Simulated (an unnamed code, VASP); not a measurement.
# Si54BN72 (start site: B_i (void)) in two plane-wave programs

One calculation is typed for both programs; each brings its own data sets. How far apart do they land? The cell is taken from a series of runs on this material, whose earlier steps may have relaxed, scaled, displaced or heated it; both programs get it as it stands.

Method: plane waves, with VASP 6.6.1 beside it; PBEsol, in the unnamed code.

### Step 1. The structure

The cell holds 127 atoms: 54 Si, 72 N and 1 B. Its edges and angles: a = 13.206 Å, b = 13.206 Å, c = 8.731 Å, α = 90.0°, β = 90.0°, γ = 120.0°. It derives from Si3N4 (Si3N4 (P6_3/m)). Nearest the centre at fractional (0.000, 1.000, 0.667): B127 at 0.95 Å, N117 at 2.24 Å, N87 at 2.24 Å, N112 at 2.50 Å, N121 at 2.52 Å, N102 at 2.53 Å, N94 at 2.54 Å, Si28 at 2.79 Å.

### Step 2. The unnamed code: single point, PBEsol

The unnamed code runs on its PAW soft_1 files.

With cell and atoms fixed, the geometry can't cause a difference; cores, projectors, grids and the points listed under the comparison can.

Contents of input.yaml:

```yaml
crystal:
  checkpoint: "../qp2_M1.relax.run"
  host: checkpoint
basis:
  ecutwfc: 420
  xc_grid: 2
hamiltonian:
  xc: pbesol
  pseudopotentials: { kind: paw, paw: { folder: soft_1 }, xc_functional: pbe }
kpoints:
  mp_grid: { grid: [2, 2, 2], shift: [0.5, 0.5, 0.5] }
scf:
  occupations: { method: fermi_dirac, width: 0.01 }
  max_iter: 100
output:
  forces: true
  eigenvalues: true
  charged_corrections: { defect_position: [0.0, 1.0, 0.666667] }
checkpoint:
  read: "../qp2_M1.relax.run"
  write: "../qp2_M1.point_neutral.run"
  compress: false
  write_wavefunctions: false
  write_every: 100000
magnetization:
  spin_polarized: true
  initial_magnetization: 1
  spin_locking: { lock_magnetization: hard }
```

Run with:

```bash
dft run input.yaml --threads 4 --pin off --max-ram 15073MiB --backend cpu --events-out ev --progress --plain --runs-dir out
```

Numbers of over 12 decimals in the logs are rounded to 6 here.

Log:

```text
checkpoint.read: neither the saved density nor the saved orbitals are used: the state is of another total charge, and does not settle where this run's electrons and spins go. The run starts from its atoms. Which states do: the manual's quickstart, A charge series.
crystal.checkpoint: the structure is that of <dir>, a `relax` run, at its step 14: its result, under pbesol at a charge of 2 e; 127 atoms read, 1 with a starting moment; this deck's charge is 0 e; this run starts in the magnetic order that was found there; no density is read with it (checkpoint.read); crystal.structure_sha256 for this input is
Engine: dft, aarch64-unknown-linux-gnu
Pseudopotentials: kind: paw
Pseudopotential: Si, paw, valence charge 4, recommended cutoff 420 eV (normal), soft_1/Si.paw
Pseudopotential: N, paw, valence charge 5, recommended cutoff 420 eV (normal), soft_1/N.paw
Pseudopotential: B, paw, valence charge 3, recommended cutoff 420 eV (normal), soft_1/B.paw
Functional definition: PBEsol
  exchange = pbesol_x
  correlation = pbesol_c
Crystal: 127 atoms, lattice volume = 1318.628 Å³
Basis set: ecut = 420 eV, 25805 PW (Γ), exchange–correlation on 180×180×120 points (8 copies of the dense FFT grid, shifted against one another)
Bands: 417, of which v1, the nominal top of the filled ones, is band 290 counted from 1 (289 counted from 0)
Symmetry: 1 space group operations
Space group: P1 (ITA 1), of the structure as read, at distance tolerance 1.1e-4 Å
Magnetic group: BNS 1.1 (UNI 1), of the structure as read, at distance tolerance 1.1e-4 Å
k-points: 4 of 8 (time reversal used)
Non-local potential: Si, projectors of the file, l = 0: 2, l = 1: 2, l = 2: 1
Non-local potential: N, projectors of the file, l = 0: 2, l = 1: 2, l = 2: 1
Non-local potential: B, projectors of the file, l = 0: 2, l = 1: 2, l = 2: 1
PAW form: soft (Blöchl's): semilocal exchange-correlation on the pseudo side does not see the compensation charge
PAW frozen core: Si, regenerated for the run's functional, and the local potential with it (the file was generated under x = pbe(κ = 0.804, μ = 0.219515), c = pbe(β = 0.066725))
PAW frozen core: N, regenerated for the run's functional, and the local potential with it (the file was generated under x = pbe(κ = 0.804, μ = 0.219515), c = pbe(β = 0.066725))
PAW frozen core: B, regenerated for the run's functional, and the local potential with it (the file was generated under x = pbe(κ = 0.804, μ = 0.219515), c = pbe(β = 0.066725))
PAW one-centre angular grid: Si, 110 points (default); XC on 64 Gauss nodes
PAW one-centre angular grid: N, 110 points (default); XC on 64 Gauss nodes
PAW one-centre angular grid: B, 110 points (default); XC on 64 Gauss nodes
Initial density: superposition of atomic densities (chi_scale 0.1, normalization cell, long waves kept (reshape's long-wave potential 0.06 eV rms))
Starting moments: Σ|m| = 1 μB on 1 of 127 sites
Initial wavefunctions: pseudopotential atomic-orbital guess
Functional: x = pbesol(κ = 0.804, μ = 0.123457), c = pbesol(β = 0.046)
SCF iter   1: F=—  HF=-61204.407220 eV  |F-HF|=—  |Δ(HF+E_count)|=         —  Δρ=7.37e-2 (↑7.37e-2 ↓7.37e-2)  dr2=3.05e2  dr2_m=9.13e-2  M=1.000 μB ∫|m|=1.065 μB  β_m=0.30  ethr=3.10e-3  ⟨swp⟩=6.0  Hψ=15139  notcnv=0  defer=360
preconditioner: auto → Resta (q_TF=auto, 2.379 Å⁻¹)  ε∞=3.6  [insulator: Δε(μ)=1.462 eV  Ē_g=15.303 eV  σ=0.010 eV  W_gap=1.00  n_scr=282 (ndim 8)  ℏωp=24.6 eV  f_vac=0.008  D(μ)=0.00/eV (n_scr^D=0)  ε∞_Penn≈3.6]
spin=Collinear: Resta preconditioning applied to the charge; magnetization (m = ρ↑ − ρ↓) channel mixes plain (no charge-response kernel on spin).
SCF iter   2: F=—  HF=-61131.140723 eV  |F-HF|=—  |Δ(HF+E_count)|=    7.33e1  Δρ=3.78e-2 (↑3.76e-2 ↓3.78e-2)  dr2=7.78e1  dr2_m=3.97e-2  M=1.000 μB ∫|m|=1.073 μB  β_m=0.44  ethr=3.10e-3  ⟨swp⟩=3.0  Hψ=6210  notcnv=0  defer=977
SCF iter   3: F=—  HF=-61109.383167 eV  |F-HF|=—  |Δ(HF+E_count)|=    2.18e1  Δρ=1.38e-2 (↑1.38e-2 ↓1.38e-2)  dr2=5.30e0  dr2_m=1.14e-2  M=1.000 μB ∫|m|=1.097 μB  β_m=0.68  ethr=3.10e-3  ⟨swp⟩=4.5  Hψ=6711  notcnv=0  defer=977
SCF iter   4: F=—  HF=-61108.646874 eV  |F-HF|=—  |Δ(HF+E_count)|=   7.36e-1  Δρ=2.91e-3 (↑2.91e-3 ↓2.69e-3)  dr2=6.48e-1  dr2_m=4.04e-3  M=1.000 μB ∫|m|=1.108 μB  β_m=0.60  ethr=9.15e-4  ⟨swp⟩=4.1  Hψ=5658  notcnv=0  defer=968
SCF iter   5: F=—  HF=-61108.566995 eV  |F-HF|=—  |Δ(HF+E_count)|=   7.99e-2  Δρ=9.50e-4 (↑9.44e-4 ↓9.50e-4)  dr2=4.74e-2  dr2_m=2.01e-4  M=1.000 μB ∫|m|=1.115 μB  β_m=0.80  ethr=1.12e-4  ⟨swp⟩=3.9  Hψ=3586  notcnv=0  defer=972
SCF iter   6: F=—  HF=-61108.589870 eV  |F-HF|=—  |Δ(HF+E_count)|=   2.29e-2  Δρ=3.69e-4 (↑3.59e-4 ↓3.69e-4)  dr2=7.77e-3  dr2_m=2.56e-5  M=1.000 μB ∫|m|=1.117 μB  β_m=0.88  ethr=8.19e-6  ⟨swp⟩=3.8  Hψ=5118  notcnv=0  defer=973
[...]
k-point 2 ↑: bands = [... 286 lower, 7.9848, 8.0182, 11.5913, 12.1093, 12.6449, 12.7200, 12.7817, 12.8473, ... 123 higher]
  k-point 3 ↓: bands = [... 286 lower, 7.9989, 8.0175, 11.8845, 12.5937, 12.7183, 12.7794, 12.8299, 12.8640, ... 123 higher]
```

Run time: 8.2 min. Hardware: 4 threads of Arm Neoverse V2, shared host; peak memory 9.9 GiB.

### Step 3. VASP: single point, PBEsol

The same cell, functional, mesh and smearing now go to VASP, with its own data sets.

Lines of VASP's logs that name or quote its potential files are left out.

Contents of INCAR:

```
SYSTEM = Si54BN72
PREC = Accurate
ENCUT = 520
EDIFF = 1E-06
NELM = 200
ISMEAR = -1
SIGMA = 0.01
LREAL = Auto
ALGO = Normal
GGA = PS
NBANDS = 384
ISPIN = 2
MAGMOM = 0 0 0 0 0 0 0 0 0 0 0 0 0 0 0 0 0 0 0 0 0 -0 0 0 0 0 0.02 0 0 0 0 0 0.01 0 0 0 0 0 0 0 0 0 0 0 0 -0 0 0 0 0 0.01 0 0 0 -0 0 -0 -0 0 -0 0 -0 0 -0 0 0 0 -0 0.01 0 0 0 0 0 0 -0 0 0 -0 -0 0.01 0 0 0 0 0 -0 -0 0 0 0 -0 0 -0 0 -0 -0 0 0 0 0 0 -0 0 -0 0 -0 0 -0 0 0 0.01 0 0 0 0 -0 0 -0 -0 0 -0 -0 0 -0 -0 0.14
LORBIT = 11
LWAVE = .FALSE.
LCHARG = .FALSE.
ISIF = 2
ISYM = 0
NUPDOWN = 1
LASPH = .TRUE.
GGA_COMPAT = .FALSE.
KPAR = 4
```

Contents of POSCAR:

```
Si54BN72
1.0
   11.4366858822      6.6029736727      0.0000000000
  -11.4366858822      6.6029736727      0.0000000000
    0.0000000000      0.0000000000      8.7307673276
Si N B
54 72 1
Direct
    0.0215351731      0.8075260598      0.2520567506
    0.3525702489      0.4734214070      0.2500936340
[... 1 atom line left out ...]
    0.2145803610      0.0211238872      0.0844669573
[... 4 atom lines left out ...]
    0.8065695529      0.7854171663      0.0881800805
    0.1938539826      0.2137923225      0.2499968890
[... 4 atom lines left out ...]
    0.7877636342      0.9824097640      0.2449520450
[... 2 atom lines left out ...]
    0.9820697967      0.1957077029      0.0830384023
    0.0303518099      0.8091173496      0.5851605379
[... 2 atom lines left out ...]
    0.2158718180      0.0224785225      0.4170841092
[... 4 atom lines left out ...]
    0.8037191929      0.7879285697      0.4144102657
    0.1932727292      0.2131971574      0.5831064407
[... 4 atom lines left out ...]
    0.7833234173      0.9851925224      0.5731363785
[... 2 atom lines left out ...]
    0.9815167662      0.1951148428      0.4141683470
    0.0225346419      0.8064933656      0.9204286058
[... 2 atom lines left out ...]
    0.2163382193      0.0230577692      0.7516459527
[... 4 atom lines left out ...]
    0.7963406315      0.7640303786      0.7633816593
    0.1932664211      0.2135454841      0.9168866734
[... 4 atom lines left out ...]
    0.7928840246      0.9842062908      0.9173989487
[... 2 atom lines left out ...]
    0.9820741343      0.1963749324      0.7489281838
[... 8 atom lines left out ...]
    0.8815278079      0.7913599658      0.2550729855
    0.0903959732      0.8816881004      0.0855458431
[... 4 atom lines left out ...]
    0.7930789825      0.9099689101      0.0803552507
    0.2108880138      0.0913648475      0.2506499309
[... 2 atom lines left out ...]
    0.1202187041      0.2111298614      0.0835392342
[... 4 atom lines left out ...]
    0.9101450799      0.1203916274      0.2483820663
    0.9990358058      0.6672659026      0.5846060817
    0.3330042166      0.3331219783      0.5832216818
    0.6639424000      0.9996819181      0.5850647555
[... 2 atom lines left out ...]
    0.6677320073      0.6668837176      0.4226453750
[... 2 atom lines left out ...]
    0.8902342158      0.8125738259      0.5946803704
    0.0920547047      0.8823464839      0.4182848768
[... 4 atom lines left out ...]
    0.7897761691      0.9113034029      0.4141222649
    0.2118948449      0.0916640679      0.5842339638
[... 2 atom lines left out ...]
    0.1194056052      0.2098768916      0.4166162296
[... 4 atom lines left out ...]
    0.9090688957      0.1201535111      0.5819596372
[... 2 atom lines left out ...]
    0.6699674734      0.9980493027      0.9108898890
    0.9997268095      0.3345391584      0.7489750144
    0.3339587399      0.9999950707      0.7506105990
    0.6579497245      0.6585059590      0.7509409833
[... 2 atom lines left out ...]
    0.8799466665      0.7858972263      0.9217804087
    0.0911525067      0.8830148504      0.7535427023
[... 4 atom lines left out ...]
    0.8125503291      0.9135801212      0.7411855318
    0.2108509165      0.0914709024      0.9179329837
[... 2 atom lines left out ...]
    0.1197201184      0.2106270028      0.7494763788
[... 4 atom lines left out ...]
    0.9124053583      0.1215791316      0.9151480847
    0.9233329256      0.9337786397      0.6593476200
```

Contents of KPOINTS:

```
Points of the shifted mesh
8
Reciprocal
 0.2500000000  0.2500000000  0.2500000000 1
 0.2500000000  0.2500000000  0.7500000000 1
 0.2500000000  0.7500000000  0.2500000000 1
 0.2500000000  0.7500000000  0.7500000000 1
 0.7500000000  0.2500000000  0.2500000000 1
 0.7500000000  0.2500000000  0.7500000000 1
 0.7500000000  0.7500000000  0.2500000000 1
 0.7500000000  0.7500000000  0.7500000000 1
```

The projector-augmented-wave data sets are Si, N and B (PBE family, release 64).

Run with:

```bash
mpirun -np 16 vasp_std
```

Log:

```text
[banner, memory and clock lines left out]
running   16 mpi-ranks, on    1 nodes
[...]
|                                                                             |
|           W    W    AA    RRRRR   N    N  II  N    N   GGGG   !!!           |
|           W    W   A  A   R    R  NN   N  II  NN   N  G    G  !!!           |
|           W    W  A    A  R    R  N N  N  II  N N  N  G       !!!           |
|           W WW W  AAAAAA  RRRRR   N  N N  II  N  N N  G  GGG   !            |
|           WW  WW  A    A  R   R   N   NN  II  N   NN  G    G                |
|           W    W  A    A  R    R  N    N  II  N    N   GGGG   !!!           |
|                                                                             |
|     For optimal performance we recommend to set                             |
|       NCORE = 2 up to number-of-cores-per-socket                            |
|     NCORE specifies how many cores store one orbital (NPAR=cpu/NCORE).      |
|     This setting can greatly improve the performance of VASP for DFT.       |
[...]
|                                                                             |
|     You enforced a specific xc type in the INCAR file but a different       |
|     [... a line on the potential file left out ...]
|     I HOPE YOU KNOW WHAT YOU ARE DOING!                                     |
|                                                                             |

 LDA part: xc-table for (Slater+PW92), standard interpolation
 POSCAR, INCAR and KPOINTS ok, starting setup
[...]
entering main loop
       N       E                     dE             d eps       ncg     rms          rms(c)
DAV:   1     0.271482188870E+04    0.27148E+04   -0.28623E+05 12360   0.140E+03
DAV:   2    -0.954708318758E+03   -0.36695E+04   -0.35226E+04 15040   0.301E+02
DAV:   3    -0.121842258033E+04   -0.26371E+03   -0.26152E+03 14968   0.824E+01
DAV:   4    -0.122431769560E+04   -0.58951E+01   -0.58692E+01 15480   0.126E+01
[...]
DAV:  17    -0.108209926097E+04   -0.10145E-04   -0.10788E-05 13952   0.499E-03    0.412E-03
DAV:  18    -0.108209926200E+04   -0.10270E-05   -0.14129E-06  9848   0.208E-03    0.246E-03
DAV:  19    -0.108209926207E+04   -0.78027E-07   -0.51252E-07 10072   0.110E-03
   1 F= -.10820993E+04 E0= -.10820993E+04  d E =-.411018E-11  mag=     1.0000
```

From OUTCAR (step 3):

```text
 magnetization (x)
# of ion       s       p       d       tot
------------------------------------------
    1        0.001  -0.000   0.000   0.000
    2        0.000   0.000   0.000   0.000
    3        0.000   0.000   0.000   0.001
    4        0.000   0.000   0.000   0.000
    5        0.000   0.001   0.000   0.001
    6        0.000   0.000   0.000   0.000
[...]
125       -0.000  -0.000   0.000  -0.000
  126        0.000  -0.000   0.000  -0.000
  127        0.028   0.233   0.000   0.260
--------------------------------------------------
tot          0.089   0.321   0.000   0.410
```

The run ends at a pressure of 1.06 GPa, with forces up to 3.5 eV/Å.

### Step 4. Differences

Known differences besides the potentials themselves: VASP starts from the moments at which the unnamed code ended; the cutoff is 420 eV in the unnamed code and 520 eV in VASP (PREC = Accurate, projectors in real space); the unnamed code makes its cores anew for this functional, VASP keeps those of its PBE data sets; site moments are counted in spheres of each program's own size. Total energies have different zeros and are not compared.

Both answers:

| quantity | unnamed code | VASP | difference |
| --- | --- | --- | --- |
| total moment, fixed by the input (μB) | 1.00 | 1.00 | 0.00 |
| moment on B127 (μB) | 0.14 | 0.26 | -0.12 |

Forces on 7 of the 127 atoms, those with the largest forces and the largest differences (eV/Å; atoms numbered as in POSCAR):

| atom | unnamed code x, y, z | VASP x, y, z |
| --- | --- | --- |
| Si19 | -2.144, -0.253, 0.654 | -2.161, -0.261, 0.651 |
| Si33 | 3.124, 0.725, 1.481 | 3.136, 0.722, 1.493 |
| Si45 | -0.808, 2.604, -1.104 | -0.807, 2.616, -1.113 |
| Si51 | 1.664, -0.620, -1.509 | 1.673, -0.629, -1.525 |
| N87 | 0.993, -1.960, -0.255 | 1.024, -1.985, -0.276 |
| N117 | -1.941, -1.825, 0.761 | -1.978, -1.848, 0.784 |
| B127 | 0.262, 2.471, -0.104 | 0.268, 2.535, -0.109 |

The forces differ by 6.1 meV/Å r.m.s., which is 1.2 % of the r.m.s. force of 0.509 eV/Å (both taken over all components). The total moments and the pattern agree; the site moments differ because the programs count them in spheres of different size.

### Step 5. What came out

```yaml
r_m_s_force_difference_single_point_pbesol: 1.2 % of the r.m.s. force
```

**Reading.** The r.m.s. force difference is 1.2 % of the r.m.s. force (single point, PBEsol), within the 3 % picked in this series as the mark of a large difference. Such differences can come from data sets, numerical settings and the points named under the comparisons, not from the functional's error against experiment.

[Lines on the potential files, build, host, timing and source positions are cut from VASP's logs without a mark.]

[Logs are printed without paths, hosts, clocks, repeated set-up lines and the standing remarks that a program may print on its own settings, such as how far it seeks lower states.]

[Hosts, paths, dates, database ids (printed as entryN), source tags and the programs' standing remarks are cut or masked in the printed files.]

[VASP runs that did not converge can be left out without a line of their own.]
